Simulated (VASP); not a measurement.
# Gap, carriers and strain in TlCl (Pm-3m), part 2 of 7

Aim: the gap of TlCl, the masses at its band edges and their response to strain. The start is a cell from a database of measured crystal structures.

VASP 6.6.1, plane waves and PAW; the level of theory is named at each step.

So far, least gap on mesh and path (eV): step 3 (bands on a dense mesh) 1.84.

The database entry behind the starting cell differs from later determinations by our own check (0.1 to 0.3 % short, probably kX units), so it need not match the best structure at ambient conditions.

**4. Effective masses**

Level of this step: LDA; plane waves and PAW (Tl_d, Cl) (VASP).

Masses follow from the curvature at each edge; two step lengths test the parabola and the numerical noise.

Contents of INCAR:

```
SYSTEM = TlCl
PREC = Accurate
ENCUT = 400
EDIFF = 1E-08
NELM = 100
ISMEAR = 0
SIGMA = 0.02
LREAL = .FALSE.
ALGO = Normal
GGA = CA
NBANDS = 16
LORBIT = 11
LWAVE = .FALSE.
LCHARG = .FALSE.
KPAR = 4
```

Contents of POSCAR:

```
TlCl
1.0
    3.8340000000      0.0000000000      0.0000000000
    0.0000000000      3.8340000000      0.0000000000
    0.0000000000      0.0000000000      3.8340000000
Tl Cl
1 1
Direct
    0.0000000000      0.0000000000      0.0000000000
    0.5000000000      0.5000000000      0.5000000000
```

Contents of KPOINTS:

```
Automatic mesh
0
Gamma
8 8 8
0 0 0
```

Contents of KPOINTS_OPT:

```
points round the band edges
26
Reciprocal
  0.5000000000   0.0000000000   0.0000000000 1
  0.5000000000   0.0000000000   0.0000000000 1
  0.4951183996   0.0000000000   0.0000000000 1
  0.5048816004   0.0000000000   0.0000000000 1
  0.5000000000  -0.0048816004   0.0000000000 1
  0.5000000000   0.0048816004   0.0000000000 1
  0.5000000000   0.0000000000  -0.0048816004 1
  0.5000000000   0.0000000000   0.0048816004 1
  0.4816939984   0.0000000000   0.0000000000 1
  0.5183060016   0.0000000000   0.0000000000 1
  0.5000000000  -0.0183060016   0.0000000000 1
  0.5000000000   0.0183060016   0.0000000000 1
  0.5000000000   0.0000000000  -0.0183060016 1
  0.5000000000   0.0000000000   0.0183060016 1
  0.4951183996   0.0000000000   0.0000000000 1
  0.5048816004   0.0000000000   0.0000000000 1
  0.5000000000  -0.0048816004   0.0000000000 1
  0.5000000000   0.0048816004   0.0000000000 1
  0.5000000000   0.0000000000  -0.0048816004 1
  0.5000000000   0.0000000000   0.0048816004 1
  0.4816939984   0.0000000000   0.0000000000 1
  0.5183060016   0.0000000000   0.0000000000 1
  0.5000000000  -0.0183060016   0.0000000000 1
  0.5000000000   0.0183060016   0.0000000000 1
  0.5000000000   0.0000000000  -0.0183060016 1
  0.5000000000   0.0000000000   0.0183060016 1
```

Potentials, in the order of the species: Tl_d and Cl (LDA family, release 64).

Run with:

```console
> mpirun -np 4 vasp_std
```

Output:

```text
[... set-up lines as in an earlier step ...]
 entering main loop
       N       E                     dE             d eps       ncg     rms          rms(c)
[... 11 cycles as in an earlier step ...]
DAV:  12    -0.694357086865E+01   -0.23483E-06   -0.11189E-06  1392   0.713E-03    0.965E-03
DAV:  13    -0.694357055132E+01    0.31733E-06   -0.10896E-06  1304   0.567E-03    0.131E-03
DAV:  14    -0.694357055508E+01   -0.37610E-08   -0.56770E-08  1336   0.137E-03
   1 F= -.69435706E+01 E0= -.69435706E+01  d E =-.213379E-14
 Start KPOINTS_OPT (optional k-point list driver)
k-point batch [1-26\26]
       N       E                     dE             ncg
DAV:   1     0.234214525998E+03   -0.11352E+05      872
DAV:   2    -0.206209282776E+04   -0.22963E+04     1024
DAV:   3    -0.213638671195E+04   -0.74294E+02     1040
DAV:   4    -0.213680757954E+04   -0.42087E+00     1192
DAV:   5    -0.213681287848E+04   -0.52989E-02     1160
DAV:   6    -0.213681298138E+04   -0.10291E-03     1200
DAV:   7    -0.213681298382E+04   -0.24395E-05     1200
DAV:   8    -0.213681298389E+04   -0.63854E-07     1248
DAV:   9    -0.213681298389E+04   -0.17308E-08      992
```

Wall time 4.4 s (4 MPI ranks of Intel Xeon 6975P-C (Granite Rapids), shared host); peak memory 0.6 GiB; 14 s of CPU time.

From OUTCAR (step 4):

```text
The static configuration has the point symmetry O_h .

 Found     35 irreducible k-points:

   NELECT =      20.0000    total number of electrons

 E-fermi :   2.5733

 k-point     1 :       0.0000    0.0000    0.0000
  band No.  band energies     occupation
    ...
      6      -7.2063      2.00000
      7      -2.2084      2.00000
      8       0.9373      2.00000
      9       0.9373      2.00000
     10       0.9373      2.00000
     11      10.0842      0.00000
     12      10.0842      0.00000
     13      10.1154      0.00000
     14      10.1154      0.00000
     15      10.1154      0.00000
    ...

 k-point     2 :       0.1250    0.0000    0.0000
  band No.  band energies     occupation
    ...
      6      -7.2051      2.00000
      7      -2.3486      2.00000
      8       0.9994      2.00000
      9       0.9994      2.00000
     10       1.0570      2.00000
     11       8.5322      0.00000
     12       9.9307      0.00000
     13       9.9307      0.00000
     14      10.1797      0.00000
     15      11.2922      0.00000
    ...

  Total       -1.1255198     -1.1255198     -1.1255198      0.0000000      0.0000000      0.0000000
  in kB      -31.9968620    -31.9968620    -31.9968620      0.0000000      0.0000000      0.0000000
  external PRESSURE =     -31.9968620 kB  Pullay stress =       0.0000000 kB

  FREE ENERGIE OF THE ION-ELECTRON SYSTEM (eV)
  ---------------------------------------------------
  free  energy   TOTEN  =        -6.9435705551 eV

  energy  without entropy=       -6.9435705551  energy(sigma->0) =       -6.94357056

[... 10 parts as in an earlier step ...]

[... 5 further parts left out ...]
```

Numbers from this step:

```
SCF cycles           : 14
bands                : 16
irreducible k-points : 35
Fermi energy         : 2.573 eV
pressure             : -3.200 GPa
```

Central differences; holes have negative curvature. Effective masses along the Cartesian axes:

```tsv
edge	band from the gap	direction	step (Å⁻¹)	mass (electron masses)
VBM	-1	x	0.008	-0.2353
VBM	-1	y	0.008	-0.5746
VBM	-1	z	0.008	-0.5746
VBM	-1	x	0.03	-0.2378
VBM	-1	y	0.03	-0.5746
VBM	-1	z	0.03	-0.5746
CBM	1	x	0.008	0.1539
CBM	1	y	0.008	0.2758
CBM	1	z	0.008	0.2758
CBM	1	x	0.03	0.1551
CBM	1	y	0.03	0.277
CBM	1	z	0.03	0.277
```

The run ends at a pressure of -3.20 GPa.

**5. Bands with spin-orbit coupling**

This step: LDA, spin-orbit coupling; plane waves and PAW (Tl_d, Cl) (VASP 6.6.1).

Spin-orbit coupling can split and shift the band edges, more so for heavy elements, so the bands are solved again with spinors.

Contents of INCAR:

```
SYSTEM = TlCl
PREC = Accurate
ENCUT = 400
EDIFF = 1E-06
NELM = 100
ISMEAR = 0
SIGMA = 0.02
LREAL = .FALSE.
ALGO = Normal
GGA = CA
LNONCOLLINEAR = .TRUE.
MAGMOM = 0 0 0 0 0 0
NBANDS = 32
GGA_COMPAT = .FALSE.
LASPH = .TRUE.
LSORBIT = .TRUE.
LORBIT = 11
LWAVE = .FALSE.
LCHARG = .FALSE.
KPAR = 4
ISIF = 2
```

POSCAR is that of step 4.

KPOINTS is that of step 4.

Contents of KPOINTS_OPT:

```
Line mode
16
Line-mode
Reciprocal
  0.00000000   0.00000000   0.00000000 GAMMA
  0.00000000   0.50000000   0.00000000 X

  0.00000000   0.50000000   0.00000000 X
  0.50000000   0.50000000   0.00000000 M

  0.50000000   0.50000000   0.00000000 M
  0.00000000   0.00000000   0.00000000 GAMMA

  0.00000000   0.00000000   0.00000000 GAMMA
  0.50000000   0.50000000   0.50000000 R

  0.50000000   0.50000000   0.50000000 R
  0.00000000   0.50000000   0.00000000 X

  0.50000000   0.50000000   0.00000000 M
  0.50000000   0.50000000   0.50000000 R
```

Run with:

```console
> mpirun -np 4 vasp_ncl
```

Output:

```text
[... set-up lines as in an earlier step ...]
 entering main loop
       N       E                     dE             d eps       ncg     rms          rms(c)
DAV:   1     0.990519178342E+02    0.99052E+02   -0.85335E+03  2304   0.905E+02
DAV:   2    -0.238103763606E+01   -0.10143E+03   -0.97284E+02  2648   0.231E+02
DAV:   3    -0.744141362553E+01   -0.50604E+01   -0.50352E+01  2696   0.454E+01
DAV:   4    -0.748591209453E+01   -0.44498E-01   -0.44492E-01  2544   0.504E+00
DAV:   5    -0.748658165164E+01   -0.66956E-03   -0.66955E-03  2672   0.625E-01    0.347E+00
DAV:   6    -0.715929768372E+01    0.32728E+00   -0.45273E-01  2544   0.444E+00    0.232E+00
DAV:   7    -0.713599043473E+01    0.23307E-01   -0.10677E-01  2512   0.167E+00    0.138E+00
DAV:   8    -0.713062203852E+01    0.53684E-02   -0.14768E-02  2536   0.794E-01    0.616E-01
DAV:   9    -0.713011256254E+01    0.50948E-03   -0.56435E-04  2576   0.184E-01    0.151E-01
DAV:  10    -0.713002145744E+01    0.91105E-04   -0.54018E-04  2488   0.126E-01    0.658E-02
DAV:  11    -0.713004801977E+01   -0.26562E-04   -0.63122E-05  2512   0.480E-02    0.145E-02
DAV:  12    -0.713004174605E+01    0.62737E-05   -0.15002E-05  2536   0.251E-02    0.855E-03
DAV:  13    -0.713004197055E+01   -0.22450E-06   -0.22430E-06  2240   0.722E-03
   1 F= -.71300420E+01 E0= -.71300420E+01  d E =-.846495E-17  mag=     0.0000     0.0000     0.0000
 Start KPOINTS_OPT (optional k-point list driver)
k-point batch [1-35\96]
       N       E                     dE             ncg
DAV:   1     0.370606599104E+03   -0.11897E+05     2328
DAV:   2    -0.310602010709E+04   -0.34766E+04     2680
DAV:   3    -0.327341394284E+04   -0.16739E+03     2648
DAV:   4    -0.327488438261E+04   -0.14704E+01     2632
DAV:   5    -0.327490717734E+04   -0.22795E-01     2712
DAV:   6    -0.327490769152E+04   -0.51418E-03     2672
DAV:   7    -0.327490770560E+04   -0.14080E-04     2696
DAV:   8    -0.327490770596E+04   -0.36778E-06     1936
[...]
k-point batch [71-96\96]
       N       E                     dE             ncg
DAV:   1     0.626373564115E+04   -0.14869E+05     1728
DAV:   2     0.374121768019E+04   -0.25225E+04     1944
DAV:   3     0.362827550678E+04   -0.11294E+03     2032
DAV:   4     0.362733806240E+04   -0.93744E+00     1776
DAV:   5     0.362732397232E+04   -0.14090E-01     1968
DAV:   6     0.362732366528E+04   -0.30704E-03     1800
DAV:   7     0.362732365731E+04   -0.79682E-05     1968
DAV:   8     0.362732365712E+04   -0.19303E-06     1224
```

Run time: 26 s. Hardware: 4 MPI ranks; peak memory 1.1 GiB; 90 s of CPU time.

Parts of OUTCAR (step 5):

```text
   k-points           NKPTS =     35   k-points in BZ     NKDIM =     35   number of bands    NBANDS=     32

   NELECT =      20.0000    total number of electrons

 E-fermi :   2.5708

 k-point     1 :       0.0000    0.0000    0.0000
  band No.  band energies     occupation
    ...
     16       0.7782      1.00000
     17       0.9753      1.00000
     18       0.9753      1.00000
     19       0.9753      1.00000
     20       0.9753      1.00000
     21       8.7369      0.00000
     22       8.7369      0.00000
     23      10.0844      0.00000
     24      10.0844      0.00000
     25      10.0844      0.00000
    ...

  Total       -1.1733244     -1.1733244     -1.1733244      0.0000000      0.0000000     -0.0000000
  in kB      -33.3558759    -33.3558759    -33.3558759      0.0000000      0.0000000     -0.0000000
  external PRESSURE =     -33.3558759 kB  Pullay stress =       0.0000000 kB

  FREE ENERGIE OF THE ION-ELECTRON SYSTEM (eV)
  ---------------------------------------------------
  free  energy   TOTEN  =        -7.1300419706 eV

  energy  without entropy=       -7.1300419706  energy(sigma->0) =       -7.13004197

 Spin-Orbit-Coupling matrix elements
 Ion:    1  E_soc:     -0.3735582
 Ion:    2  E_soc:     -0.0044370

 magnetization (x)
# of ion       s       p       d       tot
------------------------------------------
    1       -0.000  -0.000   0.000  -0.000
    2        0.000   0.000   0.000   0.000
--------------------------------------------------
tot         -0.000  -0.000   0.000  -0.000

 magnetization (y)
# of ion       s       p       d       tot
------------------------------------------
    1        0.000  -0.000  -0.000   0.000
    2       -0.000   0.000   0.000  -0.000
--------------------------------------------------
tot          0.000  -0.000  -0.000   0.000

 magnetization (z)
# of ion       s       p       d       tot
------------------------------------------
    1        0.000   0.000  -0.000   0.000
    2       -0.000   0.000   0.000  -0.000
--------------------------------------------------
tot          0.000   0.000  -0.000   0.000

[... 8 parts as in an earlier step ...]

[... 9 further parts left out ...]
```

VASP adds spin-orbit coupling inside the spheres on scalar-relativistic partial waves, which describe the 6p1/2 states imperfectly, so such gaps can be off by a tenth of an eV or more.

Numbers from this step:

| Quantity | Value |
| --- | --- |
| SCF cycles | 13 |
| bands | 32 |
| free energy (TOTEN) | -7.130 eV |
| Fermi energy | 2.571 eV |
| pressure | -3.336 GPa |
| least gap on mesh and path | 1.492 eV |
| least direct gap on mesh and path | 1.723 eV |
| conduction bottom at k | 0.5, 0.5, 0.5 |

The spin moment in the PAW sphere vanishes on all atoms.

On-site spin-orbit energy by atom:

```tsv
atom	on-site spin-orbit energy (eV)
Tl1	-0.374
Cl2	-0.004
```

The electronic bands at the labelled points (eV, zero at the valence-band top; v1 is the highest filled band, c1 the lowest empty one):

```tsv
point	v4	v3	v2	v1	c1	c2	c3	c4
Γ	-1.49	-1.49	-1.49	-1.49	6.28	6.28	7.62	7.62
0.47 of the way	-1.30	-1.30	-1.11	-1.11	4.26	4.26	6.57	6.57
X	-1.04	-1.04	0.00	0.00	1.72	1.72	5.84	5.84
0.53 of the way	-1.19	-1.19	-1.06	-1.06	3.26	3.26	5.14	5.14
M	-3.04	-3.04	-1.05	-1.05	4.17	4.17	5.06	5.06
0.53 of the way	-1.23	-1.23	-0.48	-0.48	3.81	3.81	5.49	5.49
Γ	-1.49	-1.49	-1.49	-1.49	6.28	6.28	7.62	7.62
0.53 of the way	-2.00	-2.00	-0.76	-0.76	3.72	3.72	4.79	4.79
R	-2.02	-2.02	-2.02	-2.02	1.49	1.49	2.67	2.67
0.47 of the way	-1.67	-1.67	-1.40	-1.40	3.04	3.04	3.95	3.95
X	-1.04	-1.04	0.00	0.00	1.72	1.72	5.84	5.84
jump to M	-3.04	-3.04	-1.05	-1.05	4.17	4.17	5.06	5.06
0.47 of the way	-2.65	-2.65	-1.54	-1.54	3.01	3.01	3.93	3.93
R	-2.02	-2.02	-2.02	-2.02	1.49	1.49	2.67	2.67
```

Of the projections kept (Tl, Cl), the largest for each band there; the rest of the weight can lie on other orbitals:

```tsv
point	v4	v3	v2	v1	c1	c2	c3	c4
Γ	Cl 0.97	Cl 0.97	Cl 0.97	Cl 0.97	Tl 0.80	Tl 0.80	Tl 1.00	Tl 1.00
X	Cl 0.98	Cl 0.98	Cl 0.65	Cl 0.65	Tl 0.81	Tl 0.81	Tl 0.99	Tl 0.99
M	Cl 0.90	Cl 0.90	Cl 1.00	Cl 1.00	Tl 0.56	Tl 0.56	Tl 0.54	Tl 0.54
Γ	Cl 0.97	Cl 0.97	Cl 0.97	Cl 0.97	Tl 0.80	Tl 0.80	Tl 1.00	Tl 1.00
R	Cl 0.95	Cl 0.94	Cl 0.95	Cl 0.95	Tl 1.00	Tl 1.00	Tl 1.00	Tl 1.00
X	Cl 0.98	Cl 0.98	Cl 0.65	Cl 0.65	Tl 0.81	Tl 0.81	Tl 0.99	Tl 0.99
```

**6. Effective masses with spin-orbit coupling**

The masses are taken again with the coupling, at the edges of the step before.

Changes to INCAR since step 5:

```diff
@@ -3,3 +3,3 @@
 ENCUT = 400
-EDIFF = 1E-06
+EDIFF = 1E-08
 NELM = 100
@@ -20,2 +20 @@
 KPAR = 4
-ISIF = 2
```

POSCAR is that of step 5.

KPOINTS is that of step 5.

Contents of KPOINTS_OPT:

```
points round the band edges
26
Reciprocal
  0.5000000000   0.0000000000   0.0000000000 1
  0.5000000000   0.5000000000   0.5000000000 1
  0.4951183996   0.0000000000   0.0000000000 1
  0.5048816004   0.0000000000   0.0000000000 1
  0.5000000000  -0.0048816004   0.0000000000 1
  0.5000000000   0.0048816004   0.0000000000 1
  0.5000000000   0.0000000000  -0.0048816004 1
  0.5000000000   0.0000000000   0.0048816004 1
  0.4816939984   0.0000000000   0.0000000000 1
  0.5183060016   0.0000000000   0.0000000000 1
  0.5000000000  -0.0183060016   0.0000000000 1
  0.5000000000   0.0183060016   0.0000000000 1
  0.5000000000   0.0000000000  -0.0183060016 1
  0.5000000000   0.0000000000   0.0183060016 1
  0.4951183996   0.5000000000   0.5000000000 1
  0.5048816004   0.5000000000   0.5000000000 1
  0.5000000000   0.4951183996   0.5000000000 1
  0.5000000000   0.5048816004   0.5000000000 1
  0.5000000000   0.5000000000   0.4951183996 1
  0.5000000000   0.5000000000   0.5048816004 1
  0.4816939984   0.5000000000   0.5000000000 1
  0.5183060016   0.5000000000   0.5000000000 1
  0.5000000000   0.4816939984   0.5000000000 1
  0.5000000000   0.5183060016   0.5000000000 1
  0.5000000000   0.5000000000   0.4816939984 1
  0.5000000000   0.5000000000   0.5183060016 1
```

Run with:

```console
> mpirun -np 4 vasp_ncl
```

Output:

```text
[... set-up lines as in an earlier step ...]
 entering main loop
       N       E                     dE             d eps       ncg     rms          rms(c)
[... 11 cycles as in an earlier step ...]
DAV:  12    -0.713004174804E+01    0.62717E-05   -0.15022E-05  2560   0.251E-02    0.855E-03
DAV:  13    -0.713004197130E+01   -0.22326E-06   -0.22313E-06  2488   0.721E-03    0.799E-03
DAV:  14    -0.713004195004E+01    0.21258E-07   -0.13899E-07  2600   0.291E-03    0.794E-04
DAV:  15    -0.713004194929E+01    0.75374E-09   -0.41566E-09  1648   0.493E-04
   1 F= -.71300419E+01 E0= -.71300419E+01  d E =-.842518E-17  mag=     0.0000    -0.0000     0.0000
 Start KPOINTS_OPT (optional k-point list driver)
k-point batch [1-26\26]
       N       E                     dE             ncg
DAV:   1     0.399680747156E+03   -0.14066E+05     1688
DAV:   2    -0.218622632749E+04   -0.25859E+04     1944
DAV:   3    -0.230604105960E+04   -0.11981E+03     2048
DAV:   4    -0.230710782838E+04   -0.10668E+01     1872
DAV:   5    -0.230712263591E+04   -0.14808E-01     1984
DAV:   6    -0.230712294955E+04   -0.31364E-03     1896
DAV:   7    -0.230712295750E+04   -0.79508E-05     1976
DAV:   8    -0.230712295773E+04   -0.22350E-06     1896
DAV:   9    -0.230712295773E+04   -0.54633E-08     1536
```

Elapsed: 17 s, on 4 MPI ranks; peak memory 1.1 GiB.

OUTCAR, selected parts (step 6):

```text
   NELECT =      20.0000    total number of electrons

 E-fermi :   2.5707

 k-point     1 :       0.0000    0.0000    0.0000
  band No.  band energies     occupation
    ...
     16       0.7781      1.00000
     17       0.9753      1.00000
     18       0.9753      1.00000
     19       0.9753      1.00000
     20       0.9753      1.00000
     21       8.7369      0.00000
     22       8.7369      0.00000
     23      10.0844      0.00000
     24      10.0844      0.00000
     25      10.0844      0.00000
    ...

  Total       -1.1739516     -1.1739516     -1.1739516      0.0000000     -0.0000000      0.0000000
  in kB      -33.3737063    -33.3737063    -33.3737063      0.0000000     -0.0000000      0.0000000
  external PRESSURE =     -33.3737063 kB  Pullay stress =       0.0000000 kB

  FREE ENERGIE OF THE ION-ELECTRON SYSTEM (eV)
  ---------------------------------------------------
  free  energy   TOTEN  =        -7.1300419493 eV

  energy  without entropy=       -7.1300419493  energy(sigma->0) =       -7.13004195

 Spin-Orbit-Coupling matrix elements
 Ion:    1  E_soc:     -0.3735605
 Ion:    2  E_soc:     -0.0044371

 magnetization (x)
# of ion       s       p       d       tot
------------------------------------------
    1        0.000  -0.000   0.000   0.000
    2       -0.000   0.000   0.000   0.000
--------------------------------------------------
tot          0.000   0.000   0.000   0.000

 magnetization (y)
# of ion       s       p       d       tot
------------------------------------------
    1        0.000  -0.000   0.000   0.000
    2       -0.000   0.000   0.000   0.000
--------------------------------------------------
tot          0.000   0.000   0.000   0.000

 magnetization (z)
# of ion       s       p       d       tot
------------------------------------------
    1        0.000  -0.000   0.000   0.000
    2       -0.000   0.000   0.000   0.000
--------------------------------------------------
tot          0.000  -0.000   0.000   0.000

[... 10 parts as in an earlier step ...]

[... 8 further parts left out ...]
```

This step gave:

```yaml
scf_cycles: 15
pressure: -3.337 GPa
```

The spin moment in the PAW sphere vanishes on all atoms.

On-site spin-orbit energy by atom:

```tsv
atom	on-site spin-orbit energy (eV)
Tl1	-0.374
Cl2	-0.004
```

Central differences; holes have negative curvature. Effective masses along the Cartesian axes:

```tsv
edge	band from the gap	direction	step (Å⁻¹)	mass (electron masses)
VBM	-1	x	0.008	-0.2282
VBM	-2	x	0.008	-0.2282
VBM	-1	y	0.008	-0.565
VBM	-2	y	0.008	-0.565
VBM	-1	z	0.008	-0.565
VBM	-2	z	0.008	-0.565
VBM	-1	x	0.03	-0.2309
VBM	-2	x	0.03	-0.2309
VBM	-1	y	0.03	-0.565
VBM	-2	y	0.03	-0.565
VBM	-1	z	0.03	-0.565
VBM	-2	z	0.03	-0.565
CBM	1	x	0.008	0.3126
CBM	2	x	0.008	0.3126
CBM	1	y	0.008	0.3126
CBM	2	y	0.008	0.3126
CBM	1	z	0.008	0.3126
CBM	2	z	0.008	0.3126
CBM	1	x	0.03	0.3135
CBM	2	x	0.03	0.3135
CBM	1	y	0.03	0.3135
CBM	2	y	0.03	0.3135
CBM	1	z	0.03	0.3135
CBM	2	z	0.03	0.3135
```

[end of part 2 of 7]

[Lines on the potential files, build, host, timing and source positions are cut from VASP's logs without a mark.]

[Logs are printed without paths, hosts, clocks, repeated set-up lines and the standing remarks that a program may print on its own settings, such as how far it seeks lower states.]

[Hosts, paths, dates, database ids (printed as entryN), source tags and the programs' standing remarks are cut or masked in the printed files.]

[In band tables of VASP the shares of atoms and orbitals are scaled to a sum of 1 inside the atoms' spheres.]

[Gaps and slopes under strain along one axis are those of the sampled path and mesh points; where strain splits equal valleys, another of them can be the edge.]
